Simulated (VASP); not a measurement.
**A vacancy on the Co site in a supercell of CoSn**

How easily does a vacancy on the Co site form in CoSn? The host is relaxed first, then a supercell is run with and without the defect. The start is a computed cell from the Materials Project.

Program: VASP 6.6.1. Level of theory: PBE, spin-polarised from a ferromagnetic start; plane waves and PAW (Sn, Co), in the first sound run; inputs show where later runs differ. Results are calculated unless marked as measured.

This is a report of a sequence of runs, with most program output left out.

## Step 1: The host crystal

The structure is hexagonal, space group P6/mmm (No. 191). Conventional cell: a = 5.246 Å, b = 5.246 Å, c = 4.188 Å, α = 90.00°, β = 90.00°, γ = 120.00°. Nearest to Sn lie 6 Co at 2.62 Å. Nearest to Sn lie 6 Co at 2.58 Å. Nearest to Co lie 6 Sn at 2.58 to 2.62 Å and 4 Co at 2.62 Å. Farther neighbours are not listed.

## Step 2: Relaxing the host crystal

The later steps need the crystal at this functional's own lattice; a raised cutoff keeps the stress reliable while the cell changes.

INCAR reads:

```
SYSTEM = CoSn
PREC = Accurate
ENCUT = 350
EDIFF = 1E-06
NELM = 120
ISMEAR = 1
SIGMA = 0.15
LREAL = .FALSE.
ALGO = Normal
GGA = PE
NBANDS = 32
ISPIN = 2
MAGMOM = 0 0 0 2 2 2
LASPH = .TRUE.
LMAXMIX = 4
LORBIT = 11
LWAVE = .FALSE.
LCHARG = .FALSE.
KPAR = 4
IBRION = 2
NSW = 40
ISIF = 3
EDIFFG = -0.02
POTIM = 0.4
```

POSCAR reads:

```
CoSn
1.0
    5.2460399276      0.0000000000      0.0000000000
   -2.6230199638      4.5432038466      0.0000000000
    0.0000000000      0.0000000000      4.1875903000
Sn Co
3 3
Direct
    0.0000000000      0.0000000000      0.0000000000
    0.3333333333      0.6666666667      0.5000000000
    0.6666666667      0.3333333333      0.5000000000
    0.5000000000      0.0000000000      0.0000000000
    0.5000000000      0.5000000000      0.0000000000
    0.0000000000      0.5000000000      0.0000000000
```

KPOINTS reads:

```
Automatic mesh
0
Gamma
5 5 6
0 0 0
```

The projector-augmented-wave data sets are Sn and Co (PBE family, release 64).

Launch:

```bash
$ mpirun -np 4 vasp_std
```

The job ended after 25 s (4 MPI ranks of AMD EPYC 9R45, shared host; peak memory 0.85 GiB).

The moments of the start collapse, so the state is non-magnetic; other starts or orders were not tried. The k-mesh is coarse for a metal. The data set Sn keeps the semicore shell frozen, which is cheaper and a little less accurate. The run keeps the 24 symmetry operations of its start, so it cannot find a distortion of lower symmetry.

The steps of the relaxation:

```tsv
step	energy less that of the first step (eV)	largest force (eV/Å)	pressure (GPa)	volume (Å³)
1	0.0000	0.0000	3.48	99.81
2	-0.0173	0.0000	-1.91	104.04
3	-0.0275	0.0000	0.08	102.40
```

```tsv
conventional cell, symmetrised	before	after	change
a (Å)	5.246	5.291	+0.9 %
b (Å)	5.246	5.291	+0.9 %
c (Å)	4.188	4.223	+0.8 %
volume (Å³/atom)	16.63	17.07	+2.6 %
```

Final coordinates:

```xyz
6
Lattice="5.2912 0.0000 0.0000 -2.6456 4.5823 0.0000 0.0000 0.0000 4.2232" Properties=species:S:1:pos:R:3 pbc="T T T"
Sn    0.0000    0.0000    0.0000
Sn    0.0000    3.0549    2.1116
Sn    2.6456    1.5274    2.1116
Co    2.6456    0.0000    0.0000
Co    1.3228    2.2912    0.0000
Co   -1.3228    2.2912    0.0000
```

This step gave:

```yaml
electronic_cycles: 33
electrons: 39
free_energy_toten: -33.23 eV
energy_at_zero_smearing: -33.24 eV
fermi_energy: 7.652 eV
metallic: yes
```

The spin moment in the PAW sphere vanishes on all atoms.

The run ended after 3 ionic steps, 0.027 eV below its first step, once forces and stress met EDIFFG = -0.02.

## Step 3: The perfect supercell

System of this step: CoSn. The structure is hexagonal, space group P6/mmm (No. 191). Conventional cell: a = 5.291 Å, b = 5.291 Å, c = 4.223 Å, α = 90.00°, β = 90.00°, γ = 120.00°. Sn has 6 Co at 2.65 Å nearest. Nearest to Sn lie 6 Co at 2.61 Å. Nearest to Co lie 6 Sn at 2.61 to 2.65 Å and 4 Co at 2.65 Å. Nearest to Co lie 6 Sn at 2.61 to 2.65 Å and 4 Co at 2.65 Å. Farther neighbours are not listed.

The same cell, mesh and cutoff without the defect give the energy to subtract and, in a gapped host, the band edges to count from, so that most errors cancel.

INCAR reads:

```
SYSTEM = CoSn
PREC = Normal
ENCUT = 300
EDIFF = 1E-05
NELM = 120
ISMEAR = 1
SIGMA = 0.2
LREAL = Auto
ALGO = Fast
GGA = PE
NBANDS = 128
ISPIN = 2
MAGMOM = 0 0 0 0 0 0 0 0 0 0 0 0 2 2 2 2 2 2 2 2 2 2 2 2
LASPH = .TRUE.
LMAXMIX = 4
LORBIT = 11
LWAVE = .FALSE.
LCHARG = .FALSE.
KPAR = 4
```

POSCAR reads:

```
CoSn
1.0
   -7.9368269659      4.5823291853      4.2231746987
    7.9368269659     -4.5823291853      4.2231746987
    2.6456089887      4.5823291853     -4.2231746987
Sn Co
12 12
Direct
    0.0000000000      0.0000000000      0.0000000000
    0.5000000000      0.5000000000      0.0000000000
    0.5000000000      0.0000000000      0.5000000000
    0.0000000000      0.5000000000      0.5000000000
    0.5833333334      0.4166666667      0.5000000000
    0.0833333334      0.9166666667      0.5000000000
    0.0833333334      0.4166666667      0.0000000000
    0.5833333334      0.9166666667      0.0000000000
    0.4166666667      0.5833333334      0.5000000000
    0.9166666667      0.0833333334      0.5000000000
    0.9166666667      0.5833333334      0.0000000000
    0.4166666666      0.0833333333      0.0000000000
    0.0000000000      0.2500000000      0.2500000000
    0.5000000000      0.7500000000      0.2500000000
    0.5000000000      0.2500000000      0.7500000000
    0.0000000000      0.7500000000      0.7500000000
    0.2500000000      0.2500000000      0.5000000000
    0.7500000000      0.7500000000      0.5000000000
    0.7500000000      0.2500000000      0.0000000000
    0.2500000000      0.7500000000      0.0000000000
    0.2500000000      0.0000000000      0.2500000000
    0.7500000000      0.5000000000      0.2500000000
    0.7500000000      0.0000000000      0.7500000000
    0.2500000000      0.5000000000      0.7500000000
```

KPOINTS reads:

```
Automatic mesh
0
Gamma
4 4 4
0 0 0
```

Launch:

```bash
$ mpirun -np 4 vasp_std
```

Elapsed: 2.8 min, on 4 MPI ranks; peak memory 2.6 GiB; 9.8 min of CPU time.

Numbers from this step:

- electronic cycles: 18
- electrons: 156
- free energy (TOTEN): -133.1190 eV
- energy at zero smearing: -133.1528 eV
- Fermi energy: 7.663 eV
- moment of the cell, from the last line of the log: 0 μB

The spin moment in the PAW sphere vanishes on all atoms.

The host is treated as a metal, as its relaxation found a gap under 0.3 eV or none, and only the neutral defect is run.

## Step 4: Reference Co

This step: PBE, spin-polarised from a ferromagnetic start; plane waves and PAW (Co) (VASP 6.6.1).

System of this step: Co. Symmetry: P6_3/mmc, No. 194, hexagonal system. Conventional cell: a = 2.510 Å, b = 2.510 Å, c = 4.071 Å, α = 90.00°, β = 90.00°, γ = 120.00°. Nearest to Co lie 12 Co at 2.50 to 2.51 Å.

The reference for Co is its crystal, relaxed at the cutoff of the large cell.

INCAR reads:

```
SYSTEM = Co
PREC = Normal
ENCUT = 300
EDIFF = 1E-05
NELM = 120
ISMEAR = 1
SIGMA = 0.1
LREAL = Auto
ALGO = Fast
GGA = PE
NBANDS = 18
ISPIN = 2
MAGMOM = 1.7 1.7
LASPH = .TRUE.
LMAXMIX = 4
LORBIT = 11
LWAVE = .FALSE.
LCHARG = .FALSE.
KPAR = 4
IBRION = 2
NSW = 25
ISIF = 3
EDIFFG = -0.02
POTIM = 0.4
```

POSCAR reads:

```
Co
1.0
    2.5100000000      0.0000000000      0.0000000000
   -1.2550000000      2.1737237635      0.0000000000
    0.0000000000      0.0000000000      4.0712200000
Co
2
Direct
    0.0000000000      0.0000000000      0.0000000000
    0.3333333333      0.6666666667      0.5000000000
```

KPOINTS reads:

```
Automatic mesh
0
Gamma
12 12 7
0 0 0
```

PAW data sets: Co (PBE family, release 64).

Launch:

```bash
$ mpirun -np 4 vasp_std
```

It took 19 s on 4 MPI ranks; peak memory 0.43 GiB.

The magnetic state follows from one typed start and may not be the lowest.

Relaxation path:

```tsv
step	energy less that of the first step (eV)	largest force (eV/Å)	pressure (GPa)	volume (Å³)
1	0.0000	0.0000	-6.35	22.21
2	-0.0015	0.0000	5.80	21.10
3	-0.0106	0.0000	0.27	21.65
4	-0.0105	0.0000	-0.29	21.66
5	-0.0108	0.0000	-0.31	21.66
6	-0.0108	0.0000	-0.29	21.66
7	-0.0108	0.0000	-0.53	21.66
8	-0.0108	0.0000	-0.29	21.66
9	-0.0108	0.0000	-0.34	21.66
10	-0.0108	0.0000	-0.01	21.66
```

```tsv
conventional cell, symmetrised	before	after	change
a (Å)	2.510	2.495	-0.6 %
b (Å)	2.510	2.495	-0.6 %
c (Å)	4.071	4.017	-1.3 %
volume (Å³/atom)	11.11	10.83	-2.5 %
```

Final coordinates:

```
Co
1.0
     2.49531    0.00000    0.00000
    -1.24765    2.16100    0.00000
     0.00000    0.00000    4.01706
Co
2
Direct
  0.00000 0.00000 0.00000
  0.33333 0.66667 0.50000
```

Numbers from this step:

```
electronic cycles                                 : 52
electrons                                         : 18
free energy (TOTEN)                               : -14.09 eV
Fermi energy                                      : 10.27 eV
moment of the cell, from the last line of the log : 3.237 μB
```

Spin moment in the PAW sphere by atom:

```tsv
atom	spin moment in the PAW sphere (μB)
Co1	1.64
Co2	1.64
```

The run ended after 10 ionic steps, 0.011 eV below its first step, once forces and stress met EDIFFG = -0.02.

Energy at zero smearing: -14.08669 eV.

## Step 5: Reference Sn

This step: PBE; plane waves and PAW (Sn) (VASP 6.6.1).

System of this step: Sn. Symmetry: I4_1/amd, No. 141, tetragonal system. The conventional cell has a = 5.820 Å, b = 5.820 Å, c = 3.178 Å, α = 90.00°, β = 90.00°, γ = 90.00°. Nearest to Sn lie 6 Sn at 3.02 to 3.18 Å.

Sn is not exchanged here; its energy serves the host's formation enthalpy.

INCAR reads:

```
SYSTEM = Sn
PREC = Normal
ENCUT = 300
EDIFF = 1E-05
NELM = 120
ISMEAR = 1
SIGMA = 0.1
LREAL = Auto
ALGO = Fast
GGA = PE
NBANDS = 10
LORBIT = 11
LWAVE = .FALSE.
LCHARG = .FALSE.
KPAR = 4
LASPH = .TRUE.
IBRION = 2
NSW = 25
ISIF = 3
EDIFFG = -0.02
POTIM = 0.4
```

POSCAR reads:

```
Sn
1.0
   -2.9100000000      2.9100000000      1.5888600000
    2.9100000000     -2.9100000000      1.5888600000
    2.9100000000      2.9100000000     -1.5888600000
Sn
2
Direct
    0.0000000000      0.0000000000      0.0000000000
    0.2500000000      0.7500000000      0.5000000000
```

KPOINTS reads:

```
Automatic mesh
0
Gamma
10 10 10
0 0 0
```

PAW data sets: Sn (PBE family, release 64).

Launch:

```bash
$ mpirun -np 4 vasp_std
```

Run time: 13 s. Hardware: 4 MPI ranks; peak memory 0.48 GiB.

The run keeps the 16 symmetry operations of its start, so it cannot find a distortion of lower symmetry.

Step by step:

```tsv
step	energy less that of the first step (eV)	largest force (eV/Å)	pressure (GPa)	volume (Å³)
1	0.0000	0.0000	2.92	53.82
2	-0.0259	0.0000	-0.13	56.93
3	-0.0259	0.0000	-0.08	56.82
4	-0.0259	0.0000	-0.07	56.76
5	-0.0258	0.0000	0.09	56.59
6	-0.0259	0.0000	0.01	56.70
7	-0.0266	0.0000	0.02	56.68
8	-0.0271	0.0000	0.07	56.64
9	-0.0274	0.0000	0.05	56.66
```

```tsv
conventional cell, symmetrised	before	after	change
a (Å)	5.820	5.958	+2.4 %
b (Å)	5.820	5.958	+2.4 %
c (Å)	3.178	3.192	+0.5 %
volume (Å³/atom)	26.91	28.33	+5.3 %
```

Final coordinates:

```cif
data_structure
_symmetry_space_group_name_H-M 'P 1'
_symmetry_Int_Tables_number 1
_cell_length_a 4.5050
_cell_length_b 4.5050
_cell_length_c 4.5050
_cell_angle_alpha 97.212
_cell_angle_beta 97.212
_cell_angle_gamma 138.497
_cell_volume 56.66
loop_
_atom_site_label
_atom_site_type_symbol
_atom_site_fract_x
_atom_site_fract_y
_atom_site_fract_z
_atom_site_occupancy
Sn1 Sn 0.00000 0.00000 0.00000 1
Sn2 Sn 0.25000 0.75000 0.50000 1
```

Numbers from this step:

- electronic cycles: 40
- electrons: 8
- free energy (TOTEN): -7.592 eV
- energy at zero smearing: -7.592 eV
- Fermi energy: 4.894 eV

The run ended after 9 ionic steps, 0.027 eV below its first step, once forces and stress met EDIFFG = -0.02.

Energy at zero smearing: -7.59248 eV.

## Step 6: The defect cell

This step: PBE, spin-polarised from a ferromagnetic start; plane waves and PAW (Sn, Co) (VASP 6.6.1).

System of this step: Co11Sn12. The cell holds 23 atoms: 12 Sn and 11 Co. Its edges and angles: a = 10.091 Å, b = 10.091 Å, c = 6.770 Å, α = 105.1°, β = 105.1°, γ = 130.5°. It derives from CoSn. Nearest the centre at fractional (0.000, 0.250, 0.250): Sn7 at 2.61 Å, Sn8 at 2.61 Å, Sn9 at 2.61 Å, Sn10 at 2.61 Å, Co16 at 2.65 Å, Co18 at 2.65 Å, Sn4 at 2.65 Å, Sn1 at 2.65 Å.

The host is treated as a metal, since its gap is under 0.3 eV or closed. The run keeps 4 symmetry operations, which cuts the number of k-points but bars distortions that break them. The atoms relax at the host's fixed cell.

INCAR reads:

```
SYSTEM = Co11Sn12
PREC = Normal
ENCUT = 300
EDIFF = 1E-05
NELM = 120
ISMEAR = 1
SIGMA = 0.2
LREAL = Auto
ALGO = Fast
GGA = PE
NBANDS = 121
ISPIN = 2
MAGMOM = 0 0 0 0 0 0 0 0 0 0 0 0 2 2 2 2 2 2 2 2 2 2 2
LASPH = .TRUE.
LMAXMIX = 4
LORBIT = 11
LWAVE = .FALSE.
LCHARG = .TRUE.
KPAR = 4
IBRION = 2
NSW = 50
ISIF = 2
EDIFFG = -0.03
POTIM = 0.4
MAXMIX = 40
ISYM = 2
```

POSCAR reads:

```
Co11Sn12
1.0
   -7.9368269659      4.5823291853      4.2231746987
    7.9368269659     -4.5823291853      4.2231746987
    2.6456089887      4.5823291853     -4.2231746987
Sn Co
12 11
Direct
    0.0000000000      0.0000000000      0.0000000000
    0.5000000000      0.5000000000      0.0000000000
    0.5000000000      0.0000000000      0.5000000000
    0.0000000000      0.5000000000      0.5000000000
    0.5833333300      0.4166666700      0.5000000000
    0.0833333300      0.9166666700      0.5000000000
    0.0833333300      0.4166666700      0.0000000000
    0.5833333300      0.9166666700      0.0000000000
    0.4166666700      0.5833333300      0.5000000000
    0.9166666700      0.0833333300      0.5000000000
    0.9166666700      0.5833333300      0.0000000000
    0.4166666700      0.0833333300      0.0000000000
    0.5000000000      0.7500000000      0.2500000000
    0.5000000000      0.2500000000      0.7500000000
    0.0000000000      0.7500000000      0.7500000000
    0.2500000000      0.2500000000      0.5000000000
    0.7500000000      0.7500000000      0.5000000000
    0.7500000000      0.2500000000      0.0000000000
    0.2500000000      0.7500000000      0.0000000000
    0.2500000000      0.0000000000      0.2500000000
    0.7500000000      0.5000000000      0.2500000000
    0.7500000000      0.0000000000      0.7500000000
    0.2500000000      0.5000000000      0.7500000000
```

KPOINTS reads:

```
Automatic mesh
0
Gamma
4 4 4
0 0 0
```

The projector-augmented-wave data sets are Sn and Co (PBE family, release 64).

Launch:

```bash
$ mpirun -np 4 vasp_std
```

Elapsed: 15 min, on 4 MPI ranks; peak memory 3.2 GiB.

The run keeps the 4 symmetry operations of its start, so it cannot find a distortion of lower symmetry.

Relaxation path:

```tsv
step	energy less that of the first step (eV)	largest force (eV/Å)
1	0.0000	0.2773
2	-0.0165	0.1471
3	-0.0218	0.1098
4	-0.0218	0.1153
5	-0.0243	0.0602
6	-0.0248	0.0438
7	-0.0248	0.0469
8	-0.0250	0.0450
9	-0.0250	0.0402
10	-0.0250	0.0367
11	-0.0257	0.0294
```

The atoms that moved most (Å):

```tsv
atom	dx	dy	dz	length
Sn9	0.001	-0.019	-0.020	0.028
Sn10	0.001	-0.019	0.020	0.028
Sn7	-0.001	0.019	-0.020	0.028
Sn8	-0.001	0.019	0.020	0.028
Co22	-0.006	0.024	0.000	0.024
Co23	0.006	-0.024	0.000	0.024
Co21	0.010	-0.011	0.000	0.015
Co20	-0.010	0.011	0.000	0.015
```

Final coordinates:

```xyz
23
Lattice="-7.9368 4.5823 4.2232 7.9368 -4.5823 4.2232 2.6456 4.5823 -4.2232" Properties=species:S:1:pos:R:3 pbc="T T T"
Sn    0.0108   -0.0046    0.0000
Sn   -0.0022    0.0071    4.2232
Sn   -2.6434    4.5752    0.0000
Sn    5.2804    0.0046    0.0000
Sn   -0.0003    3.0537    2.1111
Sn    7.9365   -1.5286    2.1121
Sn    2.6441   -1.5086    2.0915
Sn    2.6441   -1.5086    6.3549
Sn    2.6471    1.5086    2.0915
Sn   -5.2897    6.0909    2.1317
Sn   -2.6453    1.5286    6.3343
Sn   -2.6453    1.5286    2.1121
Co    2.6456    0.0000    4.2232
Co    0.0000    4.5823    0.0000
Co    7.9368    0.0000    0.0000
Co    1.3279    2.2813    0.0000
Co    1.3238    2.2927    4.2232
Co   -3.9735    2.3011    4.2232
Co    3.9674   -2.2927    4.2232
Co   -1.3333    2.3026    0.0000
Co   -1.3123    2.2798    4.2232
Co   -3.9742    6.8971    0.0000
Co    3.9742    2.2676    0.0000
```

Numbers from this step:

```yaml
electronic_cycles: 68
electrons: 147
free_energy_toten: -125.4024 eV
energy_at_zero_smearing: -125.4371 eV
fermi_energy: 7.304 eV
moment_of_the_cell_from_the_last_line_of_the_log: 0 μB
```

The spin moment in the PAW sphere vanishes on all atoms.

Valence density in the bc plane at fractional x = 0.000, through the centre, with atoms of Sn and Co within 0.45 Å of it. It is the smooth field of the valence electrons, not physical close to the nuclei.

Values in e/Å³, 10 rows by 16 columns, each cell a mean:
```
0.1 0.2 0.2 0.2 0.3 0.1 0.2 0.2 0.2 0.3 0.3 0.3 0.3 0.3 0.3 0.1
0.2 0.1 0.1 0.2 0.3 0.2 0.2 0.1 0.1 0.2 0.3 1.4 3.0 0.8 0.3 0.2
0.1 0.1 0.2 0.2 0.2 0.2 0.1 0.1 0.2 0.2 0.5 4.6 6.1 0.9 0.2 0.2
0.2 0.2 0.2 0.2 0.2 0.1 0.2 0.2 0.2 0.3 0.4 1.3 1.1 0.3 0.2 0.2
0.2 0.2 0.1 0.2 0.2 0.2 0.2 0.1 0.0 0.2 0.2 0.2 0.3 0.3 0.3 0.2
0.2 0.3 0.3 0.2 0.1 0.1 0.2 0.1 0.1 0.2 0.2 0.2 0.3 0.1 0.2 0.2
0.2 0.2 0.1 0.1 0.0 0.1 0.2 0.2 0.2 0.1 0.1 0.2 0.3 0.2 0.2 0.1
0.2 0.1 0.1 0.0 0.0 0.1 0.1 0.2 0.1 0.1 0.2 0.2 0.2 0.2 0.1 0.1
0.2 0.2 0.1 0.1 0.1 0.2 0.2 0.2 0.2 0.2 0.2 0.2 0.2 0.1 0.1 0.2
0.0 0.2 0.2 0.1 0.2 0.2 0.3 0.2 0.2 0.2 0.1 0.3 0.2 0.2 0.2 0.1
```
Columns run along b (10.1 Å), rows up along c (6.8 Å). Atoms in or near the plane, at fractional coordinates: Sn at (0.00, 0.00), Sn at (0.50, 0.50), Co at (0.75, 0.75).

The run ended after 11 ionic steps, 0.026 eV below its first step, once the forces on the free atoms met EDIFFG = -0.03.

The 10 first neighbours (Co and Sn) lie 2.63 Å from the site on average (2.61 to 2.65) in the perfect crystal and 2.61 Å on average after the relaxation (-0.7 %).

## Step 7: Formation energies

This step: point defect, PBE; plane waves and PAW (VASP 6.6.1).

No new run; the numbers come from the runs before.

Numbers from this step:

```
formation energy of the neutral defect : 0.6724 eV
host formation enthalpy                : -0.1282 eV/atom
```

Formation energy:

```tsv
formation energy (eV)	largest move (Å)
0.6724	0.02762
```

The formation energy is the energy of the relaxed defect cell less that of the perfect cell, with each removed atom booked to its reference and each added atom taken from it.

References, in eV an atom: Co -7.043 (crystal P6_3/mmc) and Sn -3.796 (crystal I4_1/amd). They were run at the supercell's cutoff and functional, without U, and count both elements from their own phases.

## Step 8: Defect, other settings

This step: PBE, spin-polarised from a ferromagnetic start; plane waves and PAW (Sn, Co) (VASP 6.6.1).

The run is repeated with some settings moved, to see what they change.

INCAR, as its differences from that of step 6:

```diff
@@ -17,10 +17,6 @@
 LWAVE = .FALSE.
-LCHARG = .TRUE.
+LCHARG = .FALSE.
 KPAR = 4
-IBRION = 2
-NSW = 50
-ISIF = 2
-EDIFFG = -0.03
-POTIM = 0.4
-MAXMIX = 40
-ISYM = 2
+ISYM = 0
+NELECT = 148
+KSPACING = 0.4
```

POSCAR reads:

```
Co11Sn12
1.0
   -7.9368269659      4.5823291853      4.2231746987
    7.9368269659     -4.5823291853      4.2231746987
    2.6456089887      4.5823291853     -4.2231746987
Sn Co
12 11
Direct
    0.9994954687      0.0007709207      0.0002663894
    0.5007753554      0.5001824612      0.0009578166
    0.4992246446      0.9998175388      0.4990421834
    0.0005045313      0.4992290793      0.4997336106
    0.5831475309      0.4165151950      0.4997801245
    0.0832649296      0.9166325937      0.4997801245
    0.0830079286      0.4151729082      0.0029470068
    0.5877740985      0.9199390782      0.0029470068
    0.4122259015      0.5800609218      0.4970529932
    0.9169920714      0.0848270918      0.4970529932
    0.9167350704      0.5833674063      0.0002198755
    0.4168524691      0.0834848050      0.0002198755
    0.5000000000      0.7500000000      0.2500000000
    0.5000000000      0.2500000000      0.7500000000
    0.0000000000      0.7500000000      0.7500000000
    0.2489211767      0.2499380193      0.4988591960
    0.7501704253      0.7501815480      0.5003519733
    0.7510788233      0.2500619807      0.0011408040
    0.2498295747      0.7498184520      0.9996480267
    0.2512452129      0.9996324859      0.2508776988
    0.7487547871      0.5003675141      0.2491223012
    0.7525760869      0.0007433514      0.7533194384
    0.2474239131      0.4992566486      0.7466805616
```

KPOINTS reads:

```
Automatic mesh
0
Monkhorst-Pack
4 4 4
0 0 0
```

Launch:

```bash
$ mpirun -np 4 vasp_std
```

Wall time 7.5 min (4 MPI ranks); peak memory 3.6 GiB.

Settings moved on purpose: NELECT = 148. The run ended without an error; the comparison shows what it cost.

This is a single point on the relaxed geometry, 320.9 meV an atom from the last step of the relaxation.

## Step 9: Outcome

| Item | Value |
| --- | --- |
| formation energy at charge 0 | 0.672 eV |
| host formation enthalpy | -0.128 eV/atom |

In words: A vacancy on the Co site costs 0.67 eV, with every exchanged atom at the energy of its element. The 10 first neighbours (Co and Sn) lie 2.63 Å from the site on average (2.61 to 2.65) in the perfect crystal and 2.61 Å on average after the relaxation (-0.7 %). With metallic smearing the value can move by tenths of an eV with the k mesh. The supercell of 24 atoms is small, so interactions between images remain.

[Lines on the potential files, build, host, timing and source positions are cut from VASP's logs without a mark.]

[Logs are printed without paths, hosts, clocks, repeated set-up lines and the standing remarks that a program may print on its own settings, such as how far it seeks lower states.]

[Hosts, paths, dates, database ids (printed as entryN), source tags and the programs' standing remarks are cut or masked in the printed files.]

[Runs that stopped without an error message from VASP are left out.]

[In band tables of VASP the shares of atoms and orbitals are scaled to a sum of 1 inside the atoms' spheres.]
